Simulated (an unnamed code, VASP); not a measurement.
# GeSe: VASP beside the unnamed code

Aim: how closely do two programs agree when they are given the same cell, functional and k mesh? The cell is taken from a series of runs on this material, whose earlier steps may have relaxed, scaled, displaced or heated it; both programs get it as it stands.

Calculated with the unnamed code; plane waves, with VASP 6.6.1 beside it; PBE.

### Step 1. The structure

It takes space group Pnma (No. 62, orthorhombic). The conventional cell has a = 11.206 Å, b = 3.887 Å, c = 4.514 Å, α = 90.00°, β = 90.00°, γ = 90.00°. Ge has 3 Se at 2.59 to 2.61 Å nearest. Se has 3 Ge at 2.59 to 2.61 Å nearest. Farther neighbours and most contacts between anions are not listed.

### Step 2. The unnamed code: zone-centre phonons, PBE

The unnamed code runs on its default PAW (the set named soft_2) files.

Second derivatives magnify differences that forces hide, and they need a tight electronic threshold.

Input file input.yaml:

```yaml
crystal:
  lattice:
    - [11.2058797659, 0.0, 0.0]
    - [0.0, 3.8869636119, 0.0]
    - [0.0, 0.0, 4.514239092]
  atoms:
    - { symbol: Ge, position: [0.1271585517, 0.75, 0.8796548581] }
    - { symbol: Ge, position: [0.6271585517, 0.75, 0.6203451419] }
    - { symbol: Ge, position: [0.3728414483, 0.25, 0.3796548581] }
    - { symbol: Ge, position: [0.8728414483, 0.25, 0.1203451419] }
    - { symbol: Se, position: [0.8528777543, 0.75, 0.5017531878] }
    - { symbol: Se, position: [0.3528777543, 0.75, -0.0017531878] }
    - { symbol: Se, position: [0.6471222457, 0.25, 1.0017531878] }
    - { symbol: Se, position: [0.1471222457, 0.25, 0.4982468122] }
kpoints:
  mp_grid: { grid: [4, 6, 6] }
hamiltonian:
  xc: pbe
scf:
  occupations: { method: fixed }
output:
  eigenvalues: true
phonons:
  method: dfpt
```

On the command line:

```console
$ dft run input.yaml --threads 16 --pin off --max-ram 61440MiB --backend cuda --events-out ev --progress --plain --runs-dir out
```

Numbers of over 12 decimals in the logs are rounded to 6 here.

The log of the run:

```text
zone centre: on kpoints.mp_grid the ground state, and the responses unless they are solved on pairs of k-points, stand on 56 of the mesh's 144 k-points, reduced under 2 symmetry operations, with k and −k counted as one. Each operation leaves every solved displacement unchanged or reverses it
Engine: dft, aarch64-unknown-linux-gnu
Pseudopotentials: kind: paw
Pseudopotential: Ge, paw, valence charge 14, recommended cutoff 420 eV (normal), Ge.paw
Pseudopotential: Se, paw, valence charge 16, recommended cutoff 420 eV (normal), Se.paw
Functional definition: PBE
  parameter kappa = 0.804
  parameter beta = 0.066725
  exchange = pbe_x(kappa = kappa, mu = beta*pi^2/3)
  correlation = pbe_c(beta = beta)
device memory: the entry about to start is reckoned to put 8.4 GiB on a device that reports 182.5 GiB free
GPU FFT provider: cuFFT
GPU libraries: cuBLAS 13.8.1, cuFFT 12.4.0, cuSOLVER 12.3.2
GPU matrix products: emulated (plane waves: as basis.precision tells), large ones in fixed point in workspaces of 1.00 GiB
Crystal: 8 atoms, lattice volume = 196.626 Å³
Basis set: ecut = 420 eV, 3811 PW (Γ), exchange–correlation on 160×60×64 points (8 copies of the dense FFT grid, shifted against one another)
Bands: 72, of which v1, the nominal top of the filled ones, is band 60 counted from 1 (59 counted from 0)
Symmetry: 8 space group operations
k-points: 56 of 144 (irreducible under 2 space group operations, time reversal used)
Non-local potential: Ge, projectors of the file, l = 0: 2, l = 1: 2, l = 2: 3, l = 3: 1
Non-local potential: Se, projectors of the file, l = 0: 2, l = 1: 2, l = 2: 3, l = 3: 1
PAW form: soft (Blöchl's): semilocal exchange-correlation on the pseudo side does not see the compensation charge
PAW one-centre angular grid: Ge, 590 points (default); XC on 64 Gauss nodes
PAW one-centre angular grid: Se, 590 points (default); XC on 64 Gauss nodes
Initial density: superposition of atomic densities (neutral atoms: chi_scale 0, normalization atom), corrected by the library's trained network
Initial wavefunctions: pseudopotential atomic-orbital guess
GPU buffer pool allocated for 76800 grid points (all kernels)
GPU transforms: local potential and band sums: pruned to the plane-wave sphere, on 75×25×32
Functional: x = pbe(κ = 0.804, μ = 0.219515), c = pbe(β = 0.066725)
SCF iter   1: F=—  HF=-39058.073810 eV  |F-HF|=—  |Δ(HF+E_count)|=         —  Δρ=1.39e-3  dr2=5.23e-3  ethr=1.77e-3  ⟨swp⟩=4.9  Hψ=12494  notcnv=0  defer=536
preconditioner: auto → Resta (q_TF=auto, 2.513 Å⁻¹)  ε∞=4.4  [insulator: Δε(μ)=0.859 eV  Ē_g=9.026 eV  n_scr=56 (ndim 8)  ℏωp=16.7 eV  f_vac=0.005  ε∞_Penn≈4.4]
SCF iter   2: F=—  HF=-39058.072370 eV  |F-HF|=—  |Δ(HF+E_count)|=   1.44e-3  Δρ=7.70e-4  dr2=1.39e-3  ethr=4.36e-6  ⟨swp⟩=3.0  Hψ=6951  notcnv=0  defer=552
SCF iter   3: F=—  HF=-39058.072899 eV  |F-HF|=—  |Δ(HF+E_count)|=   5.29e-4  Δρ=2.17e-4  dr2=8.71e-5  ethr=1.16e-6  ⟨swp⟩=2.0  Hψ=6168  notcnv=0  defer=552
SCF iter   4: F=—  HF=-39058.072746 eV  |F-HF|=—  |Δ(HF+E_count)|=   1.53e-4  Δρ=9.25e-5  dr2=2.01e-5  ethr=7.26e-8  ⟨swp⟩=2.0  Hψ=6048  notcnv=0  defer=226
SCF iter   5: F=—  HF=-39058.072924 eV  |F-HF|=—  |Δ(HF+E_count)|=   1.78e-4  Δρ=2.67e-5  dr2=1.88e-6  ethr=1.68e-8  ⟨swp⟩=2.0  Hψ=4916  notcnv=0  defer=224
SCF iter   6: F=—  HF=-39058.072926 eV  |F-HF|=—  |Δ(HF+E_count)|=   1.40e-6  Δρ=8.89e-6  dr2=2.09e-7  ethr=1.57e-9  ⟨swp⟩=2.0  Hψ=7168  notcnv=0  defer=224
SCF iter   7: F=—  HF=-39058.072926 eV  |F-HF|=—  |Δ(HF+E_count)|=   2.03e-8  Δρ=3.75e-6  dr2=2.86e-8  ethr=1.75e-10  ⟨swp⟩=2.0  Hψ=7168  notcnv=0  defer=224
SCF iter   8: F=—  HF=-39058.072926 eV  |F-HF|=—  |Δ(HF+E_count)|=   1.19e-8  Δρ=9.26e-7  dr2=1.59e-9  ethr=2.39e-11  ⟨swp⟩=2.0  Hψ=7168  notcnv=0  defer=224
SCF iter   9: F=-39058.072926 eV  HF=-39058.072926 eV  |F-HF|=6.55e-11  |Δ(HF+E_count)|=   1.91e-9  Δρ=1.83e-7  dr2=7.17e-11  ethr=1.00e-12  ⟨swp⟩=9.7  Hψ=25609  notcnv=0
SCF 1 converged in 9 iterations: F = -39058.072926 eV  dr2 = 7.17e-11
  greatest PAW one-centre occupation: 1.000 electrons in one spin orbital (limit 2), on the Se atom at site 4 (counted from 0), in its partial waves of l = 2
device memory: the entry about to start is reckoned to put 0.1 GiB (of the 0.4 GiB reckoned in all, the device holds 0.3 GiB already) on a device that reports 182.2 GiB free
device memory: the entry about to start is reckoned to put 6.6 GiB on a device that reports 182.2 GiB free
NSCF: frozen V_eff on 48 k-points, pencils in batches of 32, up to order 288
device memory: the entry about to start is reckoned to put 6.6 GiB on a device that reports 182.2 GiB free
NSCF: frozen V_eff on 48 k-points
device memory: the entry about to start is reckoned to put 13.0 GiB (of the 13.3 GiB reckoned in all, the device holds 0.3 GiB already) on a device that reports 181.2 GiB free
DFPT response loops at q = (0, 0, 0) (fractional): preconditioner auto → Resta (q_TF=auto, 2.513 Å⁻¹)  ε∞=8.3 (no band partly filled); β = 1.00, the filter's whole step (`scf.mixing.beta` (0.50) is not read by the response loops at its default; to damp them type it under 1.00, their step now; it binds the ground state too); Anderson in place of MSR1; while a model of the screening serves, it and β = 1 on shorter waves in the place of filter and β
SCF converged after 9 iterations
Free energy (F): -39058.072926 eV
Harris-Foulkes:  -39058.072926 eV  (|F-HF|=6.55e-11)
Internal energy: -39058.072926 eV  (E = F + TS)
E sigma→0 (E₀):  -39058.072926 eV
Fermi energy:    7.670664 eV
--- Per-component energies (eV) ---
  E_band       = -2178.682585
  E_kinetic    = 908.046485
  E_local      = -19414.620008  (includes V_loc(G=0)·N_el)
  E_nonlocal   = -726.074922
  E_hartree    = 9020.222046
  E_xc         = -716.267775
  E_vxc        = -646.335802  (∫ρ·V_xc dr)
  E_paw        = -15705.211129  (= ΣΔE_a)
  E_vpaw       = -340.141479  (= ΣTr[D̂ρ^β])
  E_aug_tail   = -0.001215  (compensation charges beyond the density's cutoff)
  E_ewald      = -12424.166408
  E_smearing   = -0.000000  (= −TS)
  E_closure    = 0.000000  (closes the sum)
  Σ components = -39058.072926   (vs F -39058.072926, Δ=0.00e0)
--- Band table (eV; the first three rows and the last of 56) ---
  k-point 0: bands = [... 56 lower, 6.3317, 6.6569, 6.9454, 7.5464, 8.5321, 10.3197, 10.3433, 10.3470, ... 8 higher]
  k-point 1: bands = [... 56 lower, 6.3228, 6.5425, 7.0527, 7.4378, 8.6097, 9.7394, 10.2628, 10.3287, ... 8 higher]
  k-point 2: bands = [... 56 lower, 6.2603, 7.0428, 7.1769, 7.6707, 8.7869, 9.1379, 9.3185, 9.9179, ... 8 higher]
  k-point 55: bands = [... 56 lower, 6.2786, 6.2786, 6.2786, 6.2786, 10.3565, 10.3565, 10.3565, 10.3565, ... 8 higher]
--- Phonons (Γ-DFPT): 6 representative perturbations + reference (Σ response iterations 33) ---
  ASR residual: 5.003e-5 → 0.000e0 eV/Å²; symmetrization residual: 8.140e-9 eV/Å²
  ASR residual per site (eV/Å²): 5.00e-5 5.00e-5 5.00e-5 5.00e-5 2.43e-5 2.43e-5 2.43e-5 2.43e-5
  Γ frequencies (cm⁻¹): 0.00 0.00 0.00 24.49 27.89 45.24 70.00 72.11 72.40 72.77 81.81 94.09 145.15 146.68 152.62 155.40 168.34 171.57 179.26 181.61 185.19 192.10 197.06 218.16
  non-analytic LO–TO correction: not included (Born effective charges unavailable; polar crystals: no LO–TO splitting at Γ)
```

It took 6.7 s on 1 × NVIDIA GB200 with 16 threads of Arm Neoverse V2, shared host; peak memory 3.1 GiB.

Reading the cycles: dr2 is the Hartree energy of the density residual (eV), the measure of convergence; HF is the Harris–Foulkes estimate of the energy, which meets the free energy F at convergence.

(Part 1 of 3 ends here.)

[Lines on the potential files, build, host, timing and source positions are cut from VASP's logs without a mark.]

[Logs are printed without paths, hosts, clocks, repeated set-up lines and the standing remarks that a program may print on its own settings, such as how far it seeks lower states.]

[Hosts, paths, dates, database ids (printed as entryN), source tags and the programs' standing remarks are cut or masked in the printed files.]

[VASP runs that did not converge can be left out without a line of their own.]
